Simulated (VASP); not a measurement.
# SrIrS3 (Pm-3m) in VASP: further runs

One crystal, SrIrS3, is run at these levels: LDA; tasks: single point, relaxation of cell and atoms.

Everything below comes from runs of VASP 6.6.1. Logs are shortened: lines on timing, memory, paths and dates and some standing lists are left out, and cuts for length are marked.

**1. Starting point**

The structure is cubic, space group Pm-3m (No. 221). Conventional cell: a = 4.668 Å, b = 4.668 Å, c = 4.668 Å, α = 90.00°, β = 90.00°, γ = 90.00°. Ir (site symmetry m-3m) is surrounded by 6 S at 2.33 Å. Around Sr (site symmetry m-3m) lie 12 S at 3.30 Å. Around S (site symmetry 4/mmm) lie 2 Ir at 2.33 Å.

The cell comes from a database or a generator and needn't be the stable form of this composition.

**2. Single point, LDA**

The input, INCAR:

```
ALGO     = Normal         # electronic algorithm
EDIFF    = 1E-6           # SCF threshold, eV
ENCUT    = 520            # plane-wave cutoff, eV
GGA      = CA             # functional
ISIF     = 2              # what is computed and relaxed
ISMEAR   = -1             # smearing method
LASPH    = T              # aspherical terms in the spheres
LCHARG   = F              # write CHGCAR
LREAL    = F              # projectors in reciprocal space
LWAVE    = F              # write WAVECAR
NBANDS   = 26             # bands
NELM     = 100            # most SCF steps
PREC     = Accurate       # precision mode
SIGMA    = 0.05           # smearing width, eV
```

The input, KPOINTS:

```
k-points
0
Gamma
  5 5 5
```

The input, POSCAR:

```
SrIrS3
1.0
    4.6679138343      0.0000000000      0.0000000000
    0.0000000000      4.6679138343      0.0000000000
    0.0000000000      0.0000000000      4.6679138343
Ir Sr S
1 1 3
Direct
    0.0000000000      0.0000000000      0.0000000000
    0.5000000000      0.5000000000      0.5000000000
    0.0000000000      0.0000000000      0.5000000000
    0.0000000000      0.5000000000      0.0000000000
    0.5000000000      0.0000000000      0.0000000000
```

Potentials or basis: VASP PAW LDA potentials, release 64 (Ir, Sr_sv, S).

Started as:

```bash
cat potpaw_LDA.64/Ir/POTCAR potpaw_LDA.64/Sr_sv/POTCAR potpaw_LDA.64/S/POTCAR > POTCAR
mpirun -np 1 vasp_std > vasp.out
```

OUTCAR:

```text
EDIFF = 1E-6
   ENCUT = 520
   GGA = CA
   ISIF = 2
   ISMEAR = -1
   LASPH = T
   LREAL = F
   NELM = 100
   PREC = Accurate

 ion  position               nearest neighbor table
   1  0.000  0.000  0.000-   3 2.33   4 2.33   5 2.33   3 2.33   4 2.33   5 2.33   2 4.04   2 4.04
                             2 4.04   2 4.04   2 4.04   2 4.04   2 4.04   2 4.04
   2  0.500  0.500  0.500-   3 3.30   4 3.30   5 3.30   4 3.30   5 3.30   3 3.30   5 3.30   5 3.30
                             3 3.30   4 3.30   4 3.30   3 3.30   1 4.04   1 4.04   1 4.04   1 4.04
   3  0.000  0.000  0.500-   1 2.33   1 2.33   2 3.30   2 3.30   2 3.30   2 3.30
   4  0.000  0.500  0.000-   1 2.33   1 2.33   2 3.30   2 3.30   2 3.30   2 3.30
   5  0.500  0.000  0.000-   1 2.33   1 2.33   2 3.30   2 3.30   2 3.30   2 3.30

  LATTYP: Found a simple cubic cell.
 ALAT       =     4.6679138343

  Lattice vectors:

 A1 = (   4.6679138343,   0.0000000000,   0.0000000000)
 A2 = (   0.0000000000,   4.6679138343,   0.0000000000)
 A3 = (   0.0000000000,   0.0000000000,   4.6679138343)

Analysis of symmetry for initial positions (statically):
=====================================================================
 Subroutine PRICEL returns:
 Original cell was already a primitive cell.

 Routine SETGRP: Setting up the symmetry group for a
 simple cubic supercell.

 Subroutine GETGRP returns: Found 48 space group operations
 (whereof 48 operations were pure point group operations)
 out of a pool of 48 trial point group operations.

The static configuration has the point symmetry O_h .

Analysis of symmetry for dynamics (positions and initial velocities):
=====================================================================
 Subroutine PRICEL returns:
 Original cell was already a primitive cell.

 Routine SETGRP: Setting up the symmetry group for a
 simple cubic supercell.

 Subroutine GETGRP returns: Found 48 space group operations
 (whereof 48 operations were pure point group operations)
 out of a pool of 48 trial point group operations.

The dynamic configuration has the point symmetry O_h .

 Subroutine INISYM returns: Found 48 space group operations
 (whereof 48 operations are pure point group operations),
 and found     1 'primitive' translations

----------------------------------------------------------------------------------------

                                     Primitive cell

  volume of cell :     101.7111

  direct lattice vectors                    reciprocal lattice vectors
     4.667913834  0.000000000  0.000000000     0.214228462  0.000000000  0.000000000
     0.000000000  4.667913834  0.000000000     0.000000000  0.214228462  0.000000000
     0.000000000  0.000000000  4.667913834     0.000000000  0.000000000  0.214228462

  length of vectors
     4.667913834  4.667913834  4.667913834     0.214228462  0.214228462  0.214228462

  position of ions in fractional coordinates (direct lattice)
     0.000000000  0.000000000  0.000000000
     0.500000000  0.500000000  0.500000000
     0.000000000  0.000000000  0.500000000
     0.000000000  0.500000000  0.000000000
     0.500000000  0.000000000  0.000000000

  ion indices of the primitive-cell ions
   primitive index   ion index
                 1           1
                 2           2
                 3           3
                 4           4
                 5           5

----------------------------------------------------------------------------------------

 KPOINTS: k-points

Automatic generation of k-mesh.
 Grid dimensions read from file:
 generate k-points for:    5    5    5

 Generating k-lattice:

  Cartesian coordinates                     Fractional coordinates (reciprocal lattice)
     0.042845692  0.000000000  0.000000000     0.200000000  0.000000000  0.000000000
     0.000000000  0.042845692  0.000000000     0.000000000  0.200000000  0.000000000
     0.000000000  0.000000000  0.042845692     0.000000000  0.000000000  0.200000000

  Length of vectors
     0.042845692  0.042845692  0.042845692

  Shift w.r.t. Gamma in fractional coordinates (k-lattice)
     0.000000000  0.000000000  0.000000000

 Subroutine IBZKPT returns following result:
 ===========================================

 Found     10 irreducible k-points:

 Following reciprocal coordinates:
            Coordinates               Weight
  0.000000  0.000000  0.000000      1.000000
  0.200000  0.000000  0.000000      6.000000
  0.400000  0.000000  0.000000      6.000000
  0.200000  0.200000  0.000000     12.000000
  0.400000  0.200000  0.000000     24.000000
  0.400000  0.400000  0.000000     12.000000
  0.200000  0.200000  0.200000      8.000000
  0.400000  0.200000  0.200000     24.000000
  0.400000  0.400000  0.200000     24.000000
  0.400000  0.400000  0.400000      8.000000
   k-points           NKPTS =     10   k-points in BZ     NKDIM =     10   number of bands    NBANDS=     26
   number of dos      NEDOS =    301   number of ions     NIONS =      5
   total plane-waves  NPLWV =  46656
   dimension x,y,z NGX =    36 NGY =   36 NGZ =   36
   dimension x,y,z NGXF=    72 NGYF=   72 NGZF=   72
   ions per type =               1   1   3
   NGX,Y,Z   is equivalent  to a cutoff of  12.82, 12.82, 12.82 a.u.
   NGXF,Y,Z  is equivalent  to a cutoff of  25.64, 25.64, 25.64 a.u.
 SYSTEM =  unknown system
   PREC   = accura    normal or accurate (medium, high low for compatibility)
   ISTART =      0    job   : 0-new  1-cont  2-samecut
   ICHARG =      2    charge: 1-file 2-atom 10-const
   ISPIN  =      1    spin polarized calculation?
   LNONCOLLINEAR =      F non collinear calculations
   LSORBIT =      F    spin-orbit coupling
   LASPH  =      T    aspherical Exc in radial PAW
   ENCUT  =  520.0 eV  38.22 Ry    6.18 a.u.   8.68  8.68  8.68*2*pi/ulx,y,z
   NELM   =    100;   NELMIN=  2; NELMDL= -5     # of ELM steps
   EDIFF  = 0.1E-05   stopping-criterion for ELM
   LREAL  =      F    real-space projection
   EDIFFG = 0.1E-04   stopping-criterion for IOM
   NSW    =      0    number of steps for IOM
   IBRION =     -1    ionic relax: 0-MD 1-quasi-New 2-CG
   NFREE  =      0    steps in history (QN), initial steepest desc. (CG)
   ISIF   =      2    stress and relaxation
   ISYM   =      2    0-nonsym 1-usesym 2-fastsym
   POTIM  = 0.5000    time-step for ionic-motion
   TEBEG  =    0.0;   TEEND  =   0.0 temperature during run
   PSTRESS=    0.0 pullay stress
   NELECT =      37.0000    total number of electrons
   NUPDOWN=      -1.0000    fix difference up-down
   EMIN   =  10.00;   EMAX   =-10.00  energy-range for DOS
   EFERMI =   0.00;   METHOD = LEGACY
   ISMEAR =    -1;   SIGMA  =   0.05  broadening in eV -4-tet -1-fermi 0-gaus
   EFERMI_NEDOS =   21; number of points for ismear=-14 and -15
   IALGO  =     38    algorithm
   IMIX   =      4    mixing-type and parameters
     AMIX     =   0.40;   BMIX     =  1.00
     AMIX_MAG =   1.60;   BMIX_MAG =  1.00
  volume/ion in A,a.u.               =      20.34       137.28
  Fermi-wavevector in a.u.,A,eV,Ry     =   1.168654  2.208436 18.582183  1.365752
  Thomas-Fermi vector in A             =   2.305138
   LORBIT       =      0    0 simple, 1 ext, 2 COOP (PROOUT), +10 PAW based schemes
   GGA     = CA    functional components
   LHFCALC =     F    Hartree Fock is set to
   AEXX    =    0.0000 exact exchange contribution
   IVDW    =     0    specifies the selected vdW correction
   LEPSILON=     F    determine dielectric tensor
   LRPA    =     F    only Hartree local field effects (RPA)
 non-spin polarized calculation
  energy-cutoff  :      520.00
  volume of cell :      101.71
 maximum number of plane-waves:      2777
 NGX is ok and might be reduce to    36
   NGX = 17   NGY = 17   NGZ = 17

 number of electron      37.0000000 magnetization

 Free energy of the ion-electron system (eV)
  ---------------------------------------------------
  ext. energy  EPLUGINS =         0.00000000
  ---------------------------------------------------
  free energy    TOTEN  =       -29.32292576 eV

  energy without entropy =      -29.24443423  energy(sigma->0) =      -29.28368000

 E-fermi :   4.8912     XC(G=0): -10.5650

 val. band max:        4.8595518015   @ k =   0.4000   0.4000   0.4000
 cond. band min:       4.8969754438   @ k =   0.4000   0.4000   0.4000
 fundamental gap:      0.0374236422
 Fermi energy:         4.8912053393

 k-point     1 :       0.0000    0.0000    0.0000
  band No.  band energies     occupation
      1     -29.7382      2.00000
      2     -11.8240      2.00000
      3     -11.8240      2.00000
      4     -11.8240      2.00000
      5      -9.2269      2.00000
      6      -7.3904      2.00000
[... 18 lines left out ...]
     25       9.3264      0.00000
     26       9.3269      0.00000

 k-point     2 :       0.2000    0.0000    0.0000
  band No.  band energies     occupation
      1     -29.7376      2.00000
      2     -11.8762      2.00000
      3     -11.8210      2.00000
      4     -11.8210      2.00000
      5      -9.0106      2.00000
      6      -7.3742      2.00000
[... 18 lines left out ...]
     25       9.2709      0.00000
     26       9.8543      0.00000

 k-point     3 :       0.4000    0.0000    0.0000
  band No.  band energies     occupation
      1     -29.7365      2.00000
      2     -11.9547      2.00000
      3     -11.8161      2.00000
      4     -11.8161      2.00000
      5      -8.5838      2.00000
      6      -7.3984      2.00000
[... 166 lines left out ...]
 k-point     9 :       0.4000    0.4000    0.2000
  band No.  band energies     occupation
      1     -29.7344      2.00000
      2     -11.8964      2.00000
      3     -11.8883      2.00000
      4     -11.8321      2.00000
      5      -7.9511      2.00000
      6      -7.2859      2.00000
[... 18 lines left out ...]
     25      10.3026      0.00000
     26      11.1371      0.00000

 k-point    10 :       0.4000    0.4000    0.4000
  band No.  band energies     occupation
      1     -29.7335      2.00000
      2     -11.8776      2.00000
      3     -11.8698      2.00000
      4     -11.8698      2.00000
      5      -7.5267      2.00000
      6      -7.2810      2.00000
[... 18 lines left out ...]
     25       9.9777      0.00000
     26      10.6787      0.00000

------------------------ aborting loop because EDIFF is reached ----------------------------------------

  FORCE on cell =-STRESS in cart. coord.  units (eV):
  Direction    XX          YY          ZZ          XY          YZ          ZX
  --------------------------------------------------------------------------------------
  -------------------------------------------------------------------------------------
  Total        0.3655083      0.3655083      0.3655083      0.0000000      0.0000000     -0.0000000
  in kB        5.7575716      5.7575716      5.7575716      0.0000000      0.0000000     -0.0000000
  external PRESSURE =       5.7575716 kB  Pullay stress =       0.0000000 kB

 VOLUME and BASIS-vectors are now :
 -----------------------------------------------------------------------------
  energy-cutoff  :      520.00
  volume of cell :      101.71
      direct lattice vectors                 reciprocal lattice vectors
     4.667913834  0.000000000  0.000000000     0.214228462  0.000000000  0.000000000
     0.000000000  4.667913834  0.000000000     0.000000000  0.214228462  0.000000000
     0.000000000  0.000000000  4.667913834     0.000000000  0.000000000  0.214228462

 POSITION                                       TOTAL-FORCE (eV/Angst)
 -----------------------------------------------------------------------------------
      0.00000      0.00000      0.00000         0.000000      0.000000      0.000000
      2.33396      2.33396      2.33396         0.000000      0.000000      0.000000
      0.00000      0.00000      2.33396         0.000000      0.000000      0.000000
      0.00000      2.33396      0.00000         0.000000      0.000000      0.000000
      2.33396      0.00000      0.00000         0.000000      0.000000      0.000000
 -----------------------------------------------------------------------------------
    total drift:                                0.000000      0.000000     -0.000000

  FREE ENERGIE OF THE ION-ELECTRON SYSTEM (eV)
  ---------------------------------------------------
  free  energy   TOTEN  =       -29.3229257625 eV

  energy  without entropy=      -29.2444342332  energy(sigma->0) =      -29.28368000
```

Wall time 15 s (1 thread of Intel Xeon Platinum 8488C (Sapphire Rapids), shared host); peak memory 0.18 GiB.

Results:

```
Free energy            : -29.3229 eV
Pressure               : 0.6 GPa
Band gap on the k mesh : none (metal or under the smearing width)
```

Levels at points of the mesh, in eV from the Fermi level:
```
           k point  band 15  band 16  band 17  band 18  band 19  band 20  band 21  band 22
(0.00, 0.00, 0.00)    -1.39    -1.39    -1.12    -1.12    -0.53    -0.53    -0.53     1.72
```

Spin-orbit coupling is left out, which matters for the levels of Ir.

**3. Relaxation of cell and atoms, LDA**

This run uses another cell than the first one, of 21.40 Å³/atom, 1.052 times its volume.

The input, INCAR:

```
ALGO = Normal
EDIFF = 1E-6
EDIFFG = -0.02
ENCUT = 600
IBRION = 2
ISIF = 3
ISMEAR = -1
LASPH = T
LCHARG = F
LREAL = F
LWAVE = F
NELM = 60
NSW = 70
PREC = Accurate
SIGMA = 0.05
```

KPOINTS is that of step 2.

Changes to POSCAR since step 2:

```diff
@@ -2,5 +2,5 @@
 1.0
-    4.6679138343      0.0000000000      0.0000000000
-    0.0000000000      4.6679138343      0.0000000000
-    0.0000000000      0.0000000000      4.6679138343
+    4.7471248600      0.0000000000      0.0000000000
+    0.0000000000      4.7471248600      0.0000000000
+    0.0000000000      0.0000000000      4.7471248600
 Ir Sr S
```

Potentials or basis: VASP PAW LDA potentials, release 64 (Ir, Sr_sv, S).

Started as:

```bash
cat potpaw_LDA.64/Ir/POTCAR potpaw_LDA.64/Sr_sv/POTCAR potpaw_LDA.64/S/POTCAR > POTCAR
mpirun -np 1 vasp_std > vasp.out
```

It took 51 s on 1 thread of Intel Xeon Platinum 8488C (Sapphire Rapids), shared host; peak memory 0.21 GiB.

It converged, with:

```yaml
Free_energy: -29.3252 eV
Relaxed_volume: 20.47 Å³/atom
Relaxed_cell: a = 4.677 Å, b = 4.677 Å, c = 4.677 Å, α = 90.00°, β = 90.00°, γ = 90.00°
Space_group_after_relaxing_to_0.05_Å: Pm-3m (No. 221)
Energy_gained_by_relaxing: 12.7 meV/atom
Ionic_steps: 3
Pressure_after_relaxing: 0.0 GPa
Band_gap_on_the_k_mesh: none (metal or under the smearing width)
```

Step by step:
```tsv
step	energy change (eV)	largest force (eV/Å)	pressure (GPa)	volume (Å³)
1	0.0000	0.0000	-4.17	106.98
2	-0.0167	0.0000	4.16	98.59
3	-0.0633	0.0000	-0.03	102.33
```

Final structure:
```cif
data_structure
_symmetry_space_group_name_H-M 'P 1'
_symmetry_Int_Tables_number 1
_cell_length_a 4.6774
_cell_length_b 4.6774
_cell_length_c 4.6774
_cell_angle_alpha 90.000
_cell_angle_beta 90.000
_cell_angle_gamma 90.000
_cell_volume 102.33
loop_
_atom_site_label
_atom_site_type_symbol
_atom_site_fract_x
_atom_site_fract_y
_atom_site_fract_z
_atom_site_occupancy
Ir1 Ir 0.00000 0.00000 0.00000 1
Sr1 Sr 0.50000 0.50000 0.50000 1
S1 S 0.00000 0.00000 0.50000 1
S2 S 0.00000 0.50000 0.00000 1
S3 S 0.50000 0.00000 0.00000 1
```

Levels at points of the mesh, in eV from the Fermi level:
```csv
k point,band 14,band 15,band 16,band 17,band 18,band 19,band 20,band 21,band 22
"(0.00, 0.00, 0.00)",-1.38,-1.38,-1.38,-1.11,-1.11,-0.53,-0.53,-0.53,1.72
```

Spin-orbit coupling is left out, which matters for the levels of Ir.
